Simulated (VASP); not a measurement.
# Si12C13O in VASP: further runs

Runs on Si12C13O. Level: PBE. Tasks: single point.

Everything below comes from runs of VASP 6.6.1. Logs are shortened: lines on timing, memory, paths and dates and some standing lists are left out, and cuts for length are marked.

**1. The cell of the first run**

The cell holds a slab with vacuum, 26 atoms: a = 6.193 Å, b = 6.193 Å, c = 23.470 Å, α = 90.00°, β = 90.00°, γ = 90.00°.

**2. Single point, PBE**

Input file INCAR:

```
SYSTEM = Si12C13O
PREC = Accurate ; ENCUT = 520
EDIFF = 1E-6 ; ISMEAR = 0
SIGMA = 0.05 ; LREAL = .FALSE.
LASPH = .TRUE. ; NELM = 120
ALGO = Normal ; ISIF = 2
LWAVE = .FALSE. ; LCHARG = .TRUE.
LDIPOL = .TRUE. ; IDIPOL = 3
DIPOL = 0.5 0.5 0.298 ; GGA = PE
LELF = .TRUE. ; LVHAR = .TRUE.
LVACPOTAV = .TRUE. ; NBANDS = 72
GGA_COMPAT = .FALSE. ; NELMDL = -8
```

Input file KPOINTS:

```
regular mesh
0
G
  5 5 1
  0 0 0
```

Input file POSCAR:

```
Si12C13O
1.0
    6.1934779796      0.0000000000      0.0000000000
    0.0000000000      6.1934779796      0.0000000000
    0.0000000000      0.0000000000     23.4699133999
C Si O
13 12 1
Direct
    0.0000000000      0.2500000000      0.1704309655
    0.0000000000      0.7500000000      0.1704309655
    0.5000000000      0.2500000000      0.1704309655
    0.5000000000      0.7500000000      0.1704309655
    0.2500000000      0.0000000000      0.2637302078
    0.2500000000      0.5000000000      0.2637302078
    0.7500000000      0.0000000000      0.2637302078
    0.7500000000      0.5000000000      0.2637302078
    0.0000000000      0.2500000000      0.3562061165
    0.0000000000      0.7500000000      0.3562061165
    0.5000000000      0.2500000000      0.3562061165
    0.5000000000      0.7500000000      0.3562061165
    0.5380835285      0.7500000000      0.4375778140
    0.2500000000      0.2500000000      0.2170805867
    0.2500000000      0.7500000000      0.2170805867
    0.7500000000      0.2500000000      0.2170805867
    0.7500000000      0.7500000000      0.2170805867
    0.0000000000      0.0000000000      0.3093160655
    0.0000000000      0.5000000000      0.3093160655
    0.5000000000      0.0000000000      0.3093160655
    0.5000000000      0.5000000000      0.3093160655
    0.2500000000      0.2500000000      0.4034916209
    0.2500000000      0.7500000000      0.4034916209
    0.7500000000      0.2500000000      0.4034916209
    0.7500000000      0.7500000000      0.4034916209
    0.9619164715      0.7500000000      0.4375778140
```

Potentials or basis: VASP PAW PBE potentials, release 64 (C, Si, O).

The run is started by

```sh
$ cat potpaw_PBE.64/C/POTCAR potpaw_PBE.64/Si/POTCAR potpaw_PBE.64/O/POTCAR > POTCAR
$ mpirun -np 1 vasp_std > vasp.out
```

OUTCAR:

```text
SYSTEM = Si12C13O
   PREC = Accurate
   ENCUT = 520
   EDIFF = 1E-6
   ISMEAR = 0
   LREAL = .FALSE.
   LASPH = .TRUE.
   NELM = 120
   ISIF = 2
   GGA = PE
   NELMDL = -8

 ion  position               nearest neighbor table
   1  0.000  0.250  0.170-  14 1.90  16 1.90
   2  0.000  0.750  0.170-  15 1.90  17 1.90
   3  0.500  0.250  0.170-  14 1.90  16 1.90
   4  0.500  0.750  0.170-  15 1.90  17 1.90
   5  0.250  0.000  0.264-  18 1.88  20 1.88  14 1.90  15 1.90
   6  0.250  0.500  0.264-  19 1.88  21 1.88  14 1.90  15 1.90
   7  0.750  0.000  0.264-  18 1.88  20 1.88  16 1.90  17 1.90
   8  0.750  0.500  0.264-  19 1.88  21 1.88  16 1.90  17 1.90
   9  0.000  0.250  0.356-  18 1.90  19 1.90  22 1.91  24 1.91
  10  0.000  0.750  0.356-  18 1.90  19 1.90  23 1.91  25 1.91  26 1.92
  11  0.500  0.250  0.356-  20 1.90  21 1.90  22 1.91  24 1.91
  12  0.500  0.750  0.356-  20 1.90  21 1.90  23 1.91  25 1.91  13 1.92
  13  0.538  0.750  0.438-  25 1.54  12 1.92  23 1.96
  14  0.250  0.250  0.217-   5 1.90   6 1.90   1 1.90   3 1.90  18 3.08  19 3.08  20 3.08  21 3.08
                            15 3.10  16 3.10  15 3.10  16 3.10
  15  0.250  0.750  0.217-   5 1.90   6 1.90   2 1.90   4 1.90  18 3.08  19 3.08  20 3.08  21 3.08
                            14 3.10  17 3.10  14 3.10  17 3.10
  16  0.750  0.250  0.217-   7 1.90   8 1.90   1 1.90   3 1.90  18 3.08  19 3.08  20 3.08  21 3.08
                            14 3.10  17 3.10  17 3.10  14 3.10
  17  0.750  0.750  0.217-   7 1.90   8 1.90   2 1.90   4 1.90  18 3.08  19 3.08  20 3.08  21 3.08
                            15 3.10  16 3.10  16 3.10  15 3.10
  18  0.000  0.000  0.309-   5 1.88   7 1.88   9 1.90  10 1.90  14 3.08  15 3.08  16 3.08  17 3.08
                            19 3.10  20 3.10  19 3.10  20 3.10  24 3.11  25 3.11  22 3.11  23 3.11
  19  0.000  0.500  0.309-   6 1.88   8 1.88   9 1.90  10 1.90  14 3.08  15 3.08  16 3.08  17 3.08
                            18 3.10  21 3.10  18 3.10  21 3.10  24 3.11  25 3.11  22 3.11  23 3.11
  20  0.500  0.000  0.309-   5 1.88   7 1.88  11 1.90  12 1.90  14 3.08  15 3.08  16 3.08  17 3.08
                            18 3.10  21 3.10  21 3.10  18 3.10  24 3.11  25 3.11  22 3.11  23 3.11
  21  0.500  0.500  0.309-   6 1.88   8 1.88  11 1.90  12 1.90  14 3.08  15 3.08  16 3.08  17 3.08
                            19 3.10  20 3.10  20 3.10  19 3.10  24 3.11  25 3.11  22 3.11  23 3.11
  22  0.250  0.250  0.403-   9 1.91  11 1.91  23 3.10  24 3.10  23 3.10  24 3.10  18 3.11  19 3.11
                            20 3.11  21 3.11
  23  0.250  0.750  0.403-  10 1.91  12 1.91  13 1.96  26 1.96  25 3.10  22 3.10  22 3.10  25 3.10
                            19 3.11  20 3.11  21 3.11  18 3.11
  24  0.750  0.250  0.403-   9 1.91  11 1.91  22 3.10  25 3.10  25 3.10  22 3.10  18 3.11  19 3.11
                            20 3.11  21 3.11
  25  0.750  0.750  0.403-  13 1.54  26 1.54  10 1.91  12 1.91  24 3.10  23 3.10  24 3.10  23 3.10
                            19 3.11  20 3.11  21 3.11  18 3.11
  26  0.962  0.750  0.438-  25 1.54  10 1.92  23 1.96

  LATTYP: Found a simple tetragonal cell.
 ALAT       =     6.1934779796
 C/A-ratio  =     3.7894561791

  Lattice vectors:

 A1 = (   6.1934779796,   0.0000000000,   0.0000000000)
 A2 = (   0.0000000000,   6.1934779796,   0.0000000000)
 A3 = (   0.0000000000,   0.0000000000,  23.4699133999)

Analysis of symmetry for initial positions (statically):
=====================================================================
 Subroutine PRICEL returns:
 Original cell was already a primitive cell.

 Routine SETGRP: Setting up the symmetry group for a
 simple tetragonal supercell.

 Subroutine GETGRP returns: Found  2 space group operations
 (whereof  1 operations were pure point group operations)
 out of a pool of 16 trial point group operations.

The static configuration has the point symmetry C_1 .
 The point group associated with its full space group is C_1h.

Analysis of symmetry for dynamics (positions and initial velocities):
=====================================================================
 Subroutine PRICEL returns:
 Original cell was already a primitive cell.

 Routine SETGRP: Setting up the symmetry group for a
 simple tetragonal supercell.

 Subroutine GETGRP returns: Found  2 space group operations
 (whereof  1 operations were pure point group operations)
 out of a pool of 16 trial point group operations.

The dynamic configuration has the point symmetry C_1 .
 The point group associated with its full space group is C_1h.

 Subroutine INISYM returns: Found  2 space group operations
 (whereof  1 operations are pure point group operations),
 and found     1 'primitive' translations

[... 89 lines left out ...]
  Shift w.r.t. Gamma in fractional coordinates (k-lattice)
     0.000000000  0.000000000  0.000000000

 Subroutine IBZKPT returns following result:
 ===========================================

 Found      9 irreducible k-points:

 Following reciprocal coordinates:
            Coordinates               Weight
  0.000000  0.000000  0.000000      1.000000
  0.200000  0.000000  0.000000      2.000000
  0.000000  0.200000  0.000000      2.000000
  0.400000  0.000000  0.000000      2.000000
  0.000000  0.400000  0.000000      2.000000
  0.200000  0.200000  0.000000      4.000000
  0.400000  0.200000  0.000000      4.000000
 -0.200000  0.400000  0.000000      4.000000
  0.400000  0.400000  0.000000      4.000000
   k-points           NKPTS =      9   k-points in BZ     NKDIM =      9   number of bands    NBANDS=     72
   number of dos      NEDOS =    301   number of ions     NIONS =     26
   total plane-waves  NPLWV = 414720
   dimension x,y,z NGX =    48 NGY =   48 NGZ =  180
   dimension x,y,z NGXF=    96 NGYF=   96 NGZF=  360
   ions per type =              13  12   1
   NGX,Y,Z   is equivalent  to a cutoff of  12.88, 12.88, 12.75 a.u.
   NGXF,Y,Z  is equivalent  to a cutoff of  25.77, 25.77, 25.50 a.u.
 SYSTEM =  Si12C13O
   PREC   = accura    normal or accurate (medium, high low for compatibility)
   ISTART =      0    job   : 0-new  1-cont  2-samecut
   ICHARG =      2    charge: 1-file 2-atom 10-const
   ISPIN  =      1    spin polarized calculation?
   LNONCOLLINEAR =      F non collinear calculations
   LSORBIT =      F    spin-orbit coupling
   LASPH  =      T    aspherical Exc in radial PAW
   ENCUT  =  520.0 eV  38.22 Ry    6.18 a.u.  11.52 11.52 43.64*2*pi/ulx,y,z
   NELM   =    120;   NELMIN=  2; NELMDL= -8     # of ELM steps
   EDIFF  = 0.1E-05   stopping-criterion for ELM
   LREAL  =      F    real-space projection
   EDIFFG = 0.1E-04   stopping-criterion for IOM
   NSW    =      0    number of steps for IOM
   IBRION =     -1    ionic relax: 0-MD 1-quasi-New 2-CG
   NFREE  =      0    steps in history (QN), initial steepest desc. (CG)
   ISIF   =      2    stress and relaxation
   ISYM   =      2    0-nonsym 1-usesym 2-fastsym
   POTIM  = 0.5000    time-step for ionic-motion
   TEBEG  =    0.0;   TEEND  =   0.0 temperature during run
   PSTRESS=    0.0 pullay stress
   NELECT =     106.0000    total number of electrons
   NUPDOWN=      -1.0000    fix difference up-down
   EMIN   =  10.00;   EMAX   =-10.00  energy-range for DOS
   EFERMI =   0.00;   METHOD = LEGACY
   ISMEAR =     0;   SIGMA  =   0.05  broadening in eV -4-tet -1-fermi 0-gaus
   EFERMI_NEDOS =   21; number of points for ismear=-14 and -15
   IALGO  =     38    algorithm
   IMIX   =      4    mixing-type and parameters
     AMIX     =   0.40;   BMIX     =  1.00
     AMIX_MAG =   1.60;   BMIX_MAG =  1.00
  volume/ion in A,a.u.               =      34.63       233.67
  Fermi-wavevector in a.u.,A,eV,Ry     =   0.802386  1.516289  8.759743  0.643823
  Thomas-Fermi vector in A             =   1.910053
   LORBIT       =      0    0 simple, 1 ext, 2 COOP (PROOUT), +10 PAW based schemes
   GGA     = PE    functional components
   LHFCALC =     F    Hartree Fock is set to
   AEXX    =    0.0000 exact exchange contribution
   IVDW    =     0    specifies the selected vdW correction
   LEPSILON=     F    determine dielectric tensor
   LRPA    =     F    only Hartree local field effects (RPA)
 non-spin polarized calculation
 Gauss-broadening in eV      SIGMA  =   0.05
  energy-cutoff  :      520.00
  volume of cell :      900.29
 maximum number of plane-waves:     24379
 NGX is ok and might be reduce to    48
   NGX = 23   NGY = 23   NGZ = 87

 dipolmoment           0.000000      0.000000      0.566160 electrons x Angstroem

 number of electron     105.9999991 magnetization

 dipolmoment           0.000000      0.000000     -0.354824 electrons x Angstroem

 Free energy of the ion-electron system (eV)
  ---------------------------------------------------
  ext. energy  EPLUGINS =         0.00000000
  ---------------------------------------------------
  free energy    TOTEN  =      -166.83169614 eV

  energy without entropy =     -166.80776574  energy(sigma->0) =     -166.81973094

 E-fermi :  -2.1045     XC(G=0):  -4.1847

 val. band max:       -2.1142462043   @ k =   0.4000   0.0000   0.0000
 cond. band min:      -2.1034691810   @ k =   0.0000   0.0000   0.0000
 fundamental gap:      0.0107770233
 Fermi energy:        -2.1044887407

 k-point     1 :       0.0000    0.0000    0.0000
  band No.  band energies     occupation
      1     -22.6045      2.00000
      2     -17.6121      2.00000
      3     -16.5086      2.00000
      4     -15.3332      2.00000
      5     -14.8216      2.00000
      6     -14.8094      2.00000
[... 601 lines left out ...]
     64       2.2452      0.00000
     65       2.8023      0.00000
 [bands above 65 left out]

------------------------ aborting loop because EDIFF is reached ----------------------------------------

  FORCE on cell =-STRESS in cart. coord.  units (eV):
  Direction    XX          YY          ZZ          XY          YZ          ZX
  --------------------------------------------------------------------------------------
  -------------------------------------------------------------------------------------
  Total       19.3007049    -12.3823720      3.0019188      0.0000000      0.0000000     -4.8814377
  in kB       34.3481278    -22.0360499      5.3423070      0.0000000      0.0000000     -8.6871566
  external PRESSURE =       5.8847950 kB  Pullay stress =       0.0000000 kB

 VOLUME and BASIS-vectors are now :
 -----------------------------------------------------------------------------
  energy-cutoff  :      520.00
  volume of cell :      900.29
      direct lattice vectors                 reciprocal lattice vectors
     6.193477980  0.000000000  0.000000000     0.161460169  0.000000000  0.000000000
     0.000000000  6.193477980  0.000000000     0.000000000  0.161460169  0.000000000
     0.000000000  0.000000000 23.469913400     0.000000000  0.000000000  0.042607741

 POSITION                                       TOTAL-FORCE (eV/Angst)
 -----------------------------------------------------------------------------------
      0.00000      1.54837      4.00000        -0.007995      0.000000      2.046169
      0.00000      4.64511      4.00000         0.020371      0.000000      2.035478
      3.09674      1.54837      4.00000        -0.004404      0.000000      2.012163
      3.09674      4.64511      4.00000        -0.024060      0.000000      2.002935
      1.54837      0.00000      6.18973         0.106986     -0.114206      0.207497
      1.54837      3.09674      6.18973         0.106986      0.114206      0.207497
[... 18 lines left out ...]
      4.64511      4.64511      9.46991         5.665277      0.000000     -5.436412
      5.95761      4.64511     10.26991         5.349957      0.000000      4.888266
 -----------------------------------------------------------------------------------
    total drift:                               -0.000450     -0.000000      0.000721

  FREE ENERGIE OF THE ION-ELECTRON SYSTEM (eV)
  ---------------------------------------------------
  free  energy   TOTEN  =      -166.8316961384 eV

  energy  without entropy=     -166.8077657351  energy(sigma->0) =     -166.81973094

 vacuum level on the upper side and lower side of the slab         3.564         5.238
```

Run time: 38 min. Hardware: 1 thread of Oxide Virtual Turin-like, shared host; peak memory 1 GiB.

What came out:

```
Free energy            : -166.8317 eV
Largest force          : 11.613 eV/Å
Band gap on the k mesh : zero (bands 53 and 54 overlap by 0.35 eV)
```

Forces on the atoms (eV/Å):
```
C    -0.008   0.000   2.046
C     0.020   0.000   2.035
C    -0.004   0.000   2.012
C    -0.024   0.000   2.003
C     0.107  -0.114   0.207
C     0.107   0.114   0.207
C    -0.032  -0.103   0.216
C    -0.032   0.103   0.216
C    -0.038   0.000  -0.052
C     0.436   0.000  -3.199
C     0.068   0.000   0.070
C    -0.375   0.000  -0.776
C   -11.143   0.000   3.268
Si   -0.097   0.000  -2.257
Si   -0.072   0.000  -2.270
Si    0.096   0.000  -2.221
Si    0.046   0.000  -2.265
Si   -0.107   0.243  -0.072
Si   -0.107  -0.243  -0.072
Si    0.074   0.352   0.112
Si    0.074  -0.352   0.112
Si    0.213   0.000  -0.172
Si    0.200   0.000   1.612
Si   -0.418   0.000  -0.214
Si    5.665   0.000  -5.436
O     5.350   0.000   4.888
```

Levels at points of the mesh, in eV from the Fermi level:
```tsv
k point	band 50	band 51	band 52	band 53	band 54	band 55	band 56	band 57	band 58	band 59
(0.00, 0.00, 0.00)	-0.59	-0.48	-0.38	-0.34	-0.26	0.00	0.21	1.30	1.67	2.04
```

**3. Single point, PBE**

Input file INCAR:

```
ALGO = Normal
DIPOL = 0.5 0.5 0.300
EDIFF = 1E-6
ENCUT = 520
GGA = PE
GGA_COMPAT = F
IDIPOL = 3
ISIF = 2
ISMEAR = 0
LASPH = T
LCHARG = F
LDIPOL = T
LREAL = F
LWAVE = F
NBANDS = 72
NELM = 120
NELMDL = -8
PREC = Accurate
SIGMA = 0.05
```

Input file KPOINTS:

```
k-points
0
Gamma
  5 5 1
```

POSCAR, as its differences from that of step 2:

```diff
@@ -20,3 +20,3 @@
     0.5000000000      0.7500000000      0.3562061165
-    0.5380835285      0.7500000000      0.4375778140
+    0.5380835285      0.7500000000      0.4648467685
     0.2500000000      0.2500000000      0.2170805867
@@ -33,2 +33,2 @@
     0.7500000000      0.7500000000      0.4034916209
-    0.9619164715      0.7500000000      0.4375778140
+    0.9619164715      0.7500000000      0.4648467685
```

Potentials or basis: VASP PAW PBE potentials, release 64 (C, Si, O).

The run is started by

```sh
$ cat potpaw_PBE.64/C/POTCAR potpaw_PBE.64/Si/POTCAR potpaw_PBE.64/O/POTCAR > POTCAR
$ mpirun -np 1 vasp_std > vasp.out
```

It took 37 min on 1 thread of Oxide Virtual Turin-like, shared host; peak memory 1 GiB.

It converged, with:

- Free energy: -166.7660 eV
- Largest force: 5.006 eV/Å
- Band gap on the k mesh: zero (bands 53 and 54 overlap by 0.23 eV)

Forces in eV/Å, atoms in the order of the input:
```
C    0.019  0.000  2.032
C    0.012  0.000  2.006
C   -0.022  0.000  2.006
C   -0.014  0.000  2.000
C    0.077  0.009  0.227
C    0.077 -0.009  0.227
C   -0.082 -0.004  0.201
C   -0.082  0.004  0.201
C   -0.043  0.000  0.138
C    0.102  0.000 -1.148
C    0.064  0.000 -0.095
C   -0.137  0.000 -0.242
C   -1.081  0.000 -2.883
Si   0.024  0.000 -2.217
Si  -0.031  0.000 -2.238
Si  -0.009  0.000 -2.206
Si   0.027  0.000 -2.252
Si   0.027 -0.260 -0.057
Si   0.027  0.260 -0.057
Si  -0.012  0.376 -0.084
Si  -0.012 -0.376 -0.084
Si   0.155  0.000 -0.001
Si  -1.427  0.000  3.120
Si  -0.299  0.000  0.042
Si   2.675  0.000  4.231
O   -0.037  0.000 -2.868
```

Levels at points of the mesh, in eV from the Fermi level:
```
           k point  band 51  band 52  band 53  band 54  band 55  band 56
(0.00, 0.00, 0.00)    -0.46    -0.34    -0.20    -0.13    -0.06     0.17
```
